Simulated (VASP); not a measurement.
# GW-BSE spectrum of Ge3N4

Wanted: the lowest vertical excitons of Ge3N4 and its absorption. The cell has space group Fd-3m. The start is a cell from a database of measured crystal structures.

Program: VASP 6.6.1. Level of theory: LDA; plane waves and PAW (Ge_d_GW, N_GW), in the first sound run; inputs show where later runs differ. Results are calculated unless marked as measured.

## 1. Starting point

It takes space group Fd-3m (No. 227, cubic). Conventional cell: a = 8.309 Å, b = 8.309 Å, c = 8.309 Å, α = 90.00°, β = 90.00°, γ = 90.00°. Ge has 6 N at 2.01 Å nearest. Ge has 4 N at 1.92 Å nearest. N has 4 Ge at 1.92 to 2.01 Å nearest. Farther neighbours and most contacts between anions are not listed.

Coordinates:

```cif
data_structure
_symmetry_space_group_name_H-M 'P 1'
_symmetry_Int_Tables_number 1
_cell_length_a 5.8754
_cell_length_b 5.8754
_cell_length_c 5.8754
_cell_angle_alpha 60.000
_cell_angle_beta 60.000
_cell_angle_gamma 60.000
_cell_volume 143.42
loop_
_atom_site_label
_atom_site_type_symbol
_atom_site_fract_x
_atom_site_fract_y
_atom_site_fract_z
_atom_site_occupancy
Ge1 Ge 0.62500 0.62500 0.62500 1
Ge2 Ge 0.12500 0.62500 0.62500 1
Ge3 Ge 0.62500 0.62500 0.12500 1
Ge4 Ge 0.62500 0.12500 0.62500 1
Ge5 Ge 0.00000 0.00000 0.00000 1
Ge6 Ge 0.25000 0.25000 0.25000 1
N7 N 0.38320 0.38320 0.38320 1
N8 N 0.39960 0.86680 0.86680 1
N9 N 0.38320 0.38320 0.85040 1
N10 N 0.86680 0.39960 0.86680 1
N11 N 0.85040 0.38320 0.38320 1
N12 N 0.86680 0.86680 0.86680 1
N13 N 0.38320 0.85040 0.38320 1
N14 N 0.86680 0.86680 0.39960 1
```

## 2. Ground state

The orbitals come from a self-consistent LDA run with a tight EDIFF and a narrow smearing. KPOINTS_OPT adds the bands along a path, which shows whether the mesh holds the band edges.

Input file INCAR:

```
SYSTEM = Ge3N4
PREC = Accurate
ENCUT = 450
EDIFF = 1E-08
NELM = 100
ISMEAR = 0
SIGMA = 0.01
LREAL = .FALSE.
ALGO = Normal
GGA = CA
NBANDS = 76
LORBIT = 11
LWAVE = .TRUE.
LCHARG = .FALSE.
KPAR = 8
```

Input file POSCAR:

```
Ge3N4
1.0
    0.0000000000      4.1545500000      4.1545500000
    4.1545500000      0.0000000000      4.1545500000
    4.1545500000      4.1545500000      0.0000000000
Ge N
6 8
Direct
    0.6250000000      0.6250000000      0.6250000000
    0.1250000000      0.6250000000      0.6250000000
    0.6250000000      0.6250000000      0.1250000000
    0.6250000000      0.1250000000      0.6250000000
    0.0000000000      0.0000000000      0.0000000000
    0.2500000000      0.2500000000      0.2500000000
    0.3832000000      0.3832000000      0.3832000000
    0.3996000000      0.8668000000      0.8668000000
    0.3832000000      0.3832000000      0.8504000000
    0.8668000000      0.3996000000      0.8668000000
    0.8504000000      0.3832000000      0.3832000000
    0.8668000000      0.8668000000      0.8668000000
    0.3832000000      0.8504000000      0.3832000000
    0.8668000000      0.8668000000      0.3996000000
```

Input file KPOINTS:

```
Automatic mesh
0
Gamma
4 4 4
0 0 0
```

Input file KPOINTS_OPT:

```
Line mode
8
Line-mode
Reciprocal
  0.00000000   0.00000000   0.00000000 GAMMA
  0.50000000   0.00000000   0.50000000 X

  0.50000000   0.00000000   0.50000000 X
  0.50000000   0.25000000   0.75000000 W

  0.50000000   0.25000000   0.75000000 W
  0.37500000   0.37500000   0.75000000 K

  0.37500000   0.37500000   0.75000000 K
  0.00000000   0.00000000   0.00000000 GAMMA

  0.00000000   0.00000000   0.00000000 GAMMA
  0.50000000   0.50000000   0.50000000 L

  0.50000000   0.50000000   0.50000000 L
  0.62500000   0.25000000   0.62500000 U

  0.62500000   0.25000000   0.62500000 U
  0.50000000   0.25000000   0.75000000 W

  0.50000000   0.25000000   0.75000000 W
  0.50000000   0.50000000   0.50000000 L

  0.50000000   0.50000000   0.50000000 L
  0.37500000   0.37500000   0.75000000 K

  0.62500000   0.25000000   0.62500000 U
  0.50000000   0.00000000   0.50000000 X
```

Potentials, in the order of the species: Ge_d_GW and N_GW (LDA family, release 64).

On the command line:

```console
> mpirun -np 8 vasp_std
```

Output:

```text
[banner, memory and clock lines left out]
running    8 mpi-ranks, on    1 nodes
 distrk:  each k-point on    1 cores,    8 groups
 distr:  one band on    1 cores,    1 groups

 POSCAR found type information on POSCAR GeN
 POSCAR found :  2 types and      14 ions
|                                                                             |
|           W    W    AA    RRRRR   N    N  II  N    N   GGGG   !!!           |
|           W    W   A  A   R    R  NN   N  II  NN   N  G    G  !!!           |
|           W    W  A    A  R    R  N N  N  II  N N  N  G       !!!           |
|           W WW W  AAAAAA  RRRRR   N  N N  II  N  N N  G  GGG   !            |
|           WW  WW  A    A  R   R   N   NN  II  N   NN  G    G                |
|           W    W  A    A  R    R  N    N  II  N    N   GGGG   !!!           |
|                                                                             |
|     For optimal performance we recommend to set                             |
|       NCORE = 2 up to number-of-cores-per-socket                            |
|     NCORE specifies how many cores store one orbital (NPAR=cpu/NCORE).      |
|     This setting can greatly improve the performance of VASP for DFT.       |
|     The default, NCORE=1 might be grossly inefficient on modern             |
|     multi-core architectures or massively parallel machines. Do your        |
|     Unfortunately you need to use the default for GW and RPA                |
|     calculations (for HF NCORE is supported but not extensively tested      |
|     yet).                                                                   |
|                                                                             |

 LDA part: xc-table for (Slater(with rela. corr.)+CA(PZ))
 , standard interpolation
 POSCAR, INCAR and KPOINTS ok, starting setup
 FFT: planning ... GRIDC
 FFT: planning ... GRID_SOFT
 FFT: planning ... GRID
 WAVECAR not read
 entering main loop
       N       E                     dE             d eps       ncg     rms          rms(c)
DAV:   1     0.204179123115E+04    0.20418E+04   -0.48148E+04  1608   0.510E+03
DAV:   2     0.493371016336E+03   -0.15484E+04   -0.14620E+04  1216   0.140E+03
DAV:   3    -0.140964662440E+02   -0.50747E+03   -0.48092E+03  1336   0.385E+02
DAV:   4    -0.107593124131E+03   -0.93497E+02   -0.91533E+02  1912   0.205E+02
DAV:   5    -0.117989018005E+03   -0.10396E+02   -0.10356E+02  2096   0.752E+01    0.241E+01
DAV:   6    -0.104973379554E+03    0.13016E+02   -0.45359E+01  2008   0.644E+01    0.653E+00
DAV:   7    -0.105443519115E+03   -0.47014E+00   -0.86346E+00  1888   0.171E+01    0.772E+00
DAV:   8    -0.105393453676E+03    0.50065E-01   -0.30781E-01  2088   0.411E+00    0.656E+00
DAV:   9    -0.105280262752E+03    0.11319E+00   -0.13858E-01  1680   0.290E+00    0.332E-01
DAV:  10    -0.105281171194E+03   -0.90844E-03   -0.15420E-02  1824   0.113E+00    0.215E-01
DAV:  11    -0.105281070940E+03    0.10025E-03   -0.14819E-03  2032   0.396E-01    0.830E-02
DAV:  12    -0.105281098365E+03   -0.27424E-04   -0.33672E-04  1840   0.198E-01    0.494E-02
DAV:  13    -0.105281105505E+03   -0.71397E-05   -0.59450E-05  2048   0.883E-02    0.112E-02
DAV:  14    -0.105281104122E+03    0.13824E-05   -0.84570E-06  2056   0.326E-02    0.757E-03
DAV:  15    -0.105281103865E+03    0.25695E-06   -0.23834E-06  2088   0.114E-02    0.188E-03
DAV:  16    -0.105281103883E+03   -0.17695E-07   -0.31313E-07  1768   0.426E-03    0.715E-04
DAV:  17    -0.105281103877E+03    0.63155E-08   -0.46613E-08  1368   0.215E-03
   1 F= -.10528110E+03 E0= -.10528110E+03  d E =-.235672E-39
 Start KPOINTS_OPT (optional k-point list driver)
k-point batch [1-8\80]
       N       E                     dE             ncg
DAV:   1     0.677293773857E+04   -0.49567E+04     1628
DAV:   2    -0.545760681811E+04   -0.12231E+05     1216
DAV:   3    -0.925856419002E+04   -0.38010E+04     1328
DAV:   4    -0.995652118634E+04   -0.69796E+03     1932
DAV:   5    -0.100311409299E+05   -0.74620E+02     2048
DAV:   6    -0.100343492490E+05   -0.32083E+01     1944
DAV:   7    -0.100345448207E+05   -0.19557E+00     1976
DAV:   8    -0.100345592650E+05   -0.14444E-01     1920
DAV:   9    -0.100345604849E+05   -0.12199E-02     1968
DAV:  10    -0.100345605948E+05   -0.10991E-03     1936
DAV:  11    -0.100345606051E+05   -0.10271E-04     1960
DAV:  12    -0.100345606061E+05   -0.99895E-06     1704
DAV:  13    -0.100345606062E+05   -0.96772E-07     1432
DAV:  14    -0.100345606062E+05   -0.83819E-08      992
[...]
k-point batch [73-80\80]
       N       E                     dE             ncg
DAV:   1     0.664728429759E+04   -0.16386E+05     1612
DAV:   2    -0.555584239041E+04   -0.12203E+05     1216
DAV:   3    -0.937941422817E+04   -0.38236E+04     1328
DAV:   4    -0.100448445399E+05   -0.66543E+03     1892
DAV:   5    -0.101183917131E+05   -0.73547E+02     2072
DAV:   6    -0.101218539826E+05   -0.34623E+01     1952
DAV:   7    -0.101220816022E+05   -0.22762E+00     1992
DAV:   8    -0.101220988307E+05   -0.17229E-01     1928
DAV:   9    -0.101221003299E+05   -0.14991E-02     1992
DAV:  10    -0.101221004660E+05   -0.13614E-03     1928
DAV:  11    -0.101221004791E+05   -0.13079E-04     1992
DAV:  12    -0.101221004804E+05   -0.12962E-05     1720
DAV:  13    -0.101221004805E+05   -0.13228E-06     1512
DAV:  14    -0.101221004805E+05   -0.97116E-08     1008
 writing wavefunctions
```

The job ended after 2.2 min (8 MPI ranks of Intel Xeon Platinum 8259CL at 2.50GHz (Skylake/Cascade Lake), shared host; peak memory 2.5 GiB).

The logs omit lines about the potential files and the build; timing stands in the text.

OUTCAR, selected parts (step 2):

```text
ion  position               nearest neighbor table
   1  0.625  0.625  0.625-   8 2.01   9 2.01  10 2.01  11 2.01  13 2.01  14 2.01   2 2.94   3 2.94
                             4 2.94   3 2.94   4 2.94   2 2.94
   2  0.125  0.625  0.625-   7 2.01  12 2.01  10 2.01   9 2.01  13 2.01  14 2.01   1 2.94   3 2.94
                             4 2.94   1 2.94   3 2.94   4 2.94
   3  0.625  0.625  0.125-   7 2.01  12 2.01  10 2.01  11 2.01   8 2.01  13 2.01   1 2.94   1 2.94
                             2 2.94   4 2.94   4 2.94   2 2.94
   4  0.625  0.125  0.625-   7 2.01  12 2.01   9 2.01  11 2.01   8 2.01  14 2.01   1 2.94   3 2.94
                             1 2.94   2 2.94   3 2.94   2 2.94
   5  0.000  0.000  0.000-   8 1.92  10 1.92  14 1.92  12 1.92
   6  0.250  0.250  0.250-   9 1.92  11 1.92  13 1.92   7 1.92
   7  0.383  0.383  0.383-   6 1.92   3 2.01   4 2.01   2 2.01
   8  0.400  0.867  0.867-   5 1.92   1 2.01   4 2.01   3 2.01
   9  0.383  0.383  0.850-   6 1.92   1 2.01   4 2.01   2 2.01
  10  0.867  0.400  0.867-   5 1.92   1 2.01   3 2.01   2 2.01
  11  0.850  0.383  0.383-   6 1.92   1 2.01   4 2.01   3 2.01
  12  0.867  0.867  0.867-   5 1.92   3 2.01   4 2.01   2 2.01
  13  0.383  0.850  0.383-   6 1.92   1 2.01   3 2.01   2 2.01
  14  0.867  0.867  0.400-   5 1.92   1 2.01   4 2.01   2 2.01

  LATTYP: Found a face centered cubic cell.
 ALAT       =     8.3091000000

 Subroutine GETGRP returns: Found 48 space group operations
 (whereof 24 operations were pure point group operations)

The static configuration has the point symmetry T_d .
 The point group associated with its full space group is O_h .

 Found      8 irreducible k-points:

   k-points           NKPTS =      8   k-points in BZ     NKDIM =      8   number of bands    NBANDS=     76

   dimension x,y,z NGX =    42 NGY =   42 NGZ =   42
   dimension x,y,z NGXF=    84 NGYF=   84 NGZF=   84

   ENCUT  =  450.0 eV  33.07 Ry    5.75 a.u.  10.16 10.16 10.16*2*pi/ulx,y,z

   NELECT =     124.0000    total number of electrons

 k-points in reciprocal lattice and weights: Automatic mesh
   0.00000000  0.00000000  0.00000000       0.016
   0.25000000  0.00000000  0.00000000       0.125
   0.50000000  0.00000000  0.00000000       0.062
   0.25000000  0.25000000  0.00000000       0.094
   0.50000000  0.25000000  0.00000000       0.375
  -0.25000000  0.25000000  0.00000000       0.188
   0.50000000  0.50000000  0.00000000       0.047
  -0.25000000  0.50000000  0.25000000       0.094

 average (electrostatic) potential at core
       1 -32.1835       2 -32.1835       3 -32.1835       4 -32.1835       5 -32.6718
       6 -32.6718       7 -64.6977       8 -64.6977       9 -64.6977      10 -64.6977
      11 -64.6977      12 -64.6977      13 -64.6977      14 -64.6977

 E-fermi :   4.9647

 k-point     1 :       0.0000    0.0000    0.0000
  band No.  band energies     occupation
    ...
     58       4.5749      2.00000
     59       4.5749      2.00000
     60       4.8666      2.00000
     61       4.8666      2.00000
     62       4.8666      2.00000
     63       6.7808      0.00000
     64       6.8444      0.00000
     65       6.8444      0.00000
     66       6.8444      0.00000
     67       7.3747      0.00000
    ...

 k-point     2 :       0.2500    0.0000    0.0000
  band No.  band energies     occupation
    ...
     58       4.2827      2.00000
     59       4.2827      2.00000
     60       4.6065      2.00000
     61       4.7769      2.00000
     62       4.7769      2.00000
     63       7.3992      0.00000
     64       7.8125      0.00000
     65       7.8125      0.00000
     66       8.2021      0.00000
     67       8.2991      0.00000
    ...

 k-point     3 :       0.5000    0.0000    0.0000
  band No.  band energies     occupation
    ...
     58       4.1744      2.00000
     59       4.1744      2.00000
     60       4.3093      2.00000
     61       4.7811      2.00000
     62       4.7811      2.00000
     63       8.2969      0.00000
     64       8.4048      0.00000
     65       9.4340      0.00000
     66       9.4340      0.00000
     67       9.8036      0.00000
    ...

  Total      -12.1032867    -12.1032867    -12.1032867     -0.0000000      0.0000000     -0.0000000
  in kB     -135.2109725   -135.2109725   -135.2109725     -0.0000000      0.0000000     -0.0000000
  external PRESSURE =    -135.2109725 kB  Pullay stress =       0.0000000 kB

  energy-cutoff  :      450.00
  volume of cell :      143.42
      direct lattice vectors                 reciprocal lattice vectors
     0.000000000  4.154550000  4.154550000    -0.120349978  0.120349978  0.120349978
     4.154550000  0.000000000  4.154550000     0.120349978 -0.120349978  0.120349978
     4.154550000  4.154550000  0.000000000     0.120349978  0.120349978 -0.120349978

 POSITION                                       TOTAL-FORCE (eV/Angst)
 -----------------------------------------------------------------------------------
      5.19319      5.19319      5.19319         0.000000      0.000000      0.000000
      5.19319      3.11591      3.11591         0.000000      0.000000      0.000000
      3.11591      3.11591      5.19319         0.000000      0.000000      0.000000
      3.11591      5.19319      3.11591         0.000000      0.000000      0.000000
      0.00000      0.00000      0.00000         0.000000      0.000000      0.000000
      2.07728      2.07728      2.07728         0.000000      0.000000      0.000000
      3.18405      3.18405      3.18405         0.048824      0.048824      0.048824
      7.20233      5.26132      5.26132        -0.048824      0.048824      0.048824
      5.12505      5.12505      3.18405        -0.048824     -0.048824      0.048824
      5.26132      7.20233      5.26132         0.048824     -0.048824      0.048824
      3.18405      5.12505      5.12505         0.048824     -0.048824     -0.048824
      7.20233      7.20233      7.20233        -0.048824     -0.048824     -0.048824
      5.12505      3.18405      5.12505        -0.048824      0.048824     -0.048824
      5.26132      5.26132      7.20233         0.048824      0.048824     -0.048824
 -----------------------------------------------------------------------------------
    total drift:                                0.000000      0.000000      0.000000

  FREE ENERGIE OF THE ION-ELECTRON SYSTEM (eV)
  ---------------------------------------------------
  free  energy   TOTEN  =      -105.2811038767 eV

  energy  without entropy=     -105.2811038767  energy(sigma->0) =     -105.28110388

 total charge
# of ion       s       p       d       tot
------------------------------------------
    1        0.925   1.133  10.222  12.280
    2        0.925   1.133  10.222  12.280
    3        0.925   1.133  10.222  12.280
    4        0.925   1.133  10.222  12.280
    5        0.975   1.164  10.141  12.280
    6        0.975   1.164  10.141  12.280
    7        1.204   2.441   0.000   3.645
    8        1.204   2.441   0.000   3.645
    9        1.204   2.441   0.000   3.645
   10        1.204   2.441   0.000   3.645
   11        1.204   2.441   0.000   3.645
   12        1.204   2.441   0.000   3.645
   13        1.204   2.441   0.000   3.645
   14        1.204   2.441   0.000   3.645
--------------------------------------------------
tot         15.279  26.393  61.168 102.841

[... 3 further parts left out ...]
```

This step gave:

```yaml
free_energy_toten: -105.2811 eV
fermi_energy: 4.965 eV
pressure: -13.52 GPa
least_gap_on_mesh_and_path: 1.904 eV
least_direct_gap_on_mesh_and_path: 1.914 eV
```

The highest empty bands on the path are converged less tightly, to about 0.1 eV. Electronic bands along the path, in eV, zero at the valence-band top; v1 is the highest filled band, c1 the lowest empty one:

```csv
point,v4,v3,v2,v1,c1,c2,c3,c4
Γ,-0.30,-0.01,-0.01,-0.01,1.90,1.97,1.97,1.97
0.43 of the way,-0.60,-0.60,-0.23,-0.06,2.59,3.12,3.12,3.24
X,-0.97,-0.97,-0.16,-0.16,4.60,4.60,5.32,5.32
0.43 of the way,-1.19,-1.19,-0.24,-0.24,4.71,4.71,5.33,5.33
W,-1.18,-1.18,-0.42,-0.42,4.94,4.94,5.47,5.47
0.57 of the way,-1.41,-1.21,-0.55,-0.16,4.73,4.79,5.37,5.38
K,-1.47,-1.15,-0.60,-0.04,4.61,4.69,5.33,5.40
0.43 of the way,-0.77,-0.75,-0.47,-0.02,3.26,3.56,3.78,4.05
Γ,-0.30,-0.01,-0.01,-0.01,1.90,1.97,1.97,1.97
0.43 of the way,-0.55,-0.21,-0.10,-0.10,2.39,2.71,2.71,3.05
L,-0.70,-0.57,-0.10,-0.10,3.42,3.53,4.56,4.56
0.57 of the way,-1.07,-0.68,-0.66,-0.04,4.10,4.20,4.88,5.04
U,-1.47,-1.15,-0.60,-0.04,4.61,4.69,5.33,5.40
0.43 of the way,-1.41,-1.21,-0.55,-0.16,4.73,4.79,5.37,5.38
W,-1.18,-1.18,-0.42,-0.42,4.94,4.94,5.47,5.47
0.57 of the way,-1.08,-0.75,-0.37,-0.11,4.02,4.04,4.77,4.95
L,-0.70,-0.57,-0.10,-0.10,3.42,3.53,4.56,4.56
0.43 of the way,-0.98,-0.61,-0.44,-0.05,3.87,3.94,4.73,4.86
K,-1.47,-1.15,-0.60,-0.04,4.61,4.69,5.33,5.40
jump to U,-1.47,-1.15,-0.60,-0.04,4.61,4.69,5.33,5.40
0.57 of the way,-1.14,-1.02,-0.27,-0.13,4.63,4.67,5.30,5.35
X,-0.97,-0.97,-0.16,-0.16,4.60,4.60,5.32,5.32
```

Of the projections kept (Ge, N), the largest for each band there; the rest of the weight can lie on other orbitals:

```csv
point,v4,v3,v2,v1,c1,c2,c3,c4
Γ,N 0.87,N 0.91,N 0.91,N 0.91,Ge 0.52,Ge 0.68,Ge 0.68,Ge 0.68
X,N 0.81,N 0.81,N 0.90,N 0.90,N 0.53,N 0.53,N 0.53,N 0.53
W,N 0.78,N 0.78,N 0.89,N 0.89,N 0.56,N 0.56,Ge 0.54,Ge 0.54
K,N 0.80,N 0.81,N 0.89,N 0.90,Ge 0.54,N 0.53,Ge 0.51,N 0.51
Γ,N 0.87,N 0.91,N 0.91,N 0.91,Ge 0.52,Ge 0.68,Ge 0.68,Ge 0.68
L,N 0.83,N 0.91,N 0.89,N 0.89,Ge 0.60,Ge 0.64,Ge 0.61,Ge 0.61
```

The cell has a gap of 1.90 eV on mesh and path and a pressure of -13.5 GPa, which holds the misfit of the given cell and coordinates with this functional, and any error of cutoff, mesh and data sets. Spin-orbit coupling is left out, which can shift or reorder these edges. Forces of up to 0.085 eV/Å remain in these settings.

[end of part 1 of 3]

[Lines on the potential files, build, host, timing and source positions are cut from VASP's logs without a mark.]

[Logs are printed without paths, hosts, clocks, repeated set-up lines and the standing remarks that a program may print on its own settings, such as how far it seeks lower states.]

[Hosts, paths, dates, database ids (printed as entryN), source tags and the programs' standing remarks are cut or masked in the printed files.]

[Pressures printed for these runs are not shown converged in the cutoff: they can be off by several GPa and have the wrong sign.]

[In band tables of VASP the shares of atoms and orbitals are scaled to a sum of 1 inside the atoms' spheres.]
